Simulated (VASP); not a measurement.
An input for VASP 6.6.1 (NbZn3):

run.py

```python
from ase.calculators.vasp import Vasp
from ase.filters import FrechetCellFilter
from ase.io import read
from ase.optimize import BFGS

atoms = read('NbZn3.cif', primitive_cell=True, subtrans_included=False)
calc = Vasp(
    directory='calc',
    xc='lda',
    pp='LDA',
    setups='recommended',
    prec='Accurate',
    encut=600,
    ediff=1e-06,
    ismear=-1,
    sigma=0.05,
    lreal=False,
    lasph=True,
    nelm=80,
    algo='Fast',
    isif=2,
    lwave=False,
    lcharg=False,
    lorbit=11,
    lsorbit=True,
    gga_compat=False,
    lmaxmix=4,
    ivdw=12,
    kpts=[5, 5, 5],
    gamma=True,
)
atoms.calc = calc
opt = BFGS(FrechetCellFilter(atoms), trajectory='relax.traj')
converged = opt.run(fmax=0.01, steps=40)
print('converged:', converged)

print('energy (eV):', atoms.get_potential_energy())
print('free energy (eV):', atoms.get_potential_energy(force_consistent=True))
print('forces (eV/A):')
print(atoms.get_forces())
print('stress (eV/A^3, Voigt):', atoms.get_stress())
print('Fermi level (eV):', calc.get_fermi_level())
print('cell (A, degrees):', atoms.cell.cellpar())
print('volume (A^3):', atoms.get_volume())
print('scaled positions:')
print(atoms.get_scaled_positions())
```

File NbZn3.cif:

```cif
data_NbZn3
_cell_length_a 3.93400000
_cell_length_b 3.93400000
_cell_length_c 3.93400000
_cell_angle_alpha 90.00000000
_cell_angle_beta 90.00000000
_cell_angle_gamma 90.00000000
_space_group_name_H-M_alt 'Pm-3m'
_space_group_name_Hall '-P 4 2 3'
_space_group_IT_number 221
loop_
_space_group_symop_operation_xyz
'x,y,z'
'-x,-y,-z'
'-y,x,z'
'y,-x,-z'
'-x,-y,z'
'x,y,-z'
'y,-x,z'
'-y,x,-z'
'x,-y,-z'
'-x,y,z'
'-y,-x,-z'
'y,x,z'
'-x,y,-z'
'x,-y,z'
'y,x,-z'
'-y,-x,z'
'z,x,y'
'-z,-x,-y'
'z,-y,x'
'-z,y,-x'
'z,-x,-y'
'-z,x,y'
'z,y,-x'
'-z,-y,x'
'-z,x,-y'
'z,-x,y'
'-z,-y,-x'
'z,y,x'
'-z,-x,y'
'z,x,-y'
'-z,y,x'
'z,-y,-x'
'y,z,x'
'-y,-z,-x'
'x,z,-y'
'-x,-z,y'
'-y,z,-x'
'y,-z,x'
'-x,z,y'
'x,-z,-y'
'-y,-z,x'
'y,z,-x'
'-x,-z,-y'
'x,z,y'
'y,-z,-x'
'-y,z,x'
'x,-z,y'
'-x,z,-y'
loop_
_atom_site_label
_atom_site_type_symbol
_atom_site_symmetry_multiplicity
_atom_site_Wyckoff_symbol
_atom_site_fract_x
_atom_site_fract_y
_atom_site_fract_z
_atom_site_occupancy
Nb1 Nb 1 a 0.0000000000 0.0000000000 0.0000000000 1
Zn1 Zn 3 c 0.5000000000 0.5000000000 0.0000000000 1
```

Potentials or basis: VASP PAW LDA potentials, release 64 (Nb_sv, Zn).

Command:

```sh
$ python run.py
```

Problem. What does the program do with it?

Solution. The run stopped without a result. It printed:

Output:

```text
Traceback (most recent call last):
  ...
ase.calculators.calculator.CalculationFailed: vasp in <dir> returned an error: 1 stderr is in vasp.out
```

OUTCAR:

```text
ENCUT = 600.000000
   EDIFF = 1.00e-06
   PREC = Accurate
   ISIF = 2
   ISMEAR = -1
   LORBIT = 11
   NELM = 80
   IVDW = 12
   LASPH = .TRUE.
   LSORBIT = .TRUE.
   LREAL = .FALSE.
```

Among its messages:

```text
Unsupported xc functional, please specify VDW_S6, VDW_S8, VDW_A1 and VDW_A2 in the INCAR file. ---->  I REFUSE TO CONTINUE WITH THIS SICK JOB ... BYE!!! <----
```

Timing: the LDA+D3(BJ) cell relaxation with spin-orbit coupling behind this (4 atoms in its input) lasted 2.4 s of wall time on one MPI rank of AMD EPYC 7R43 (Zen 3). The host was shared with other jobs.
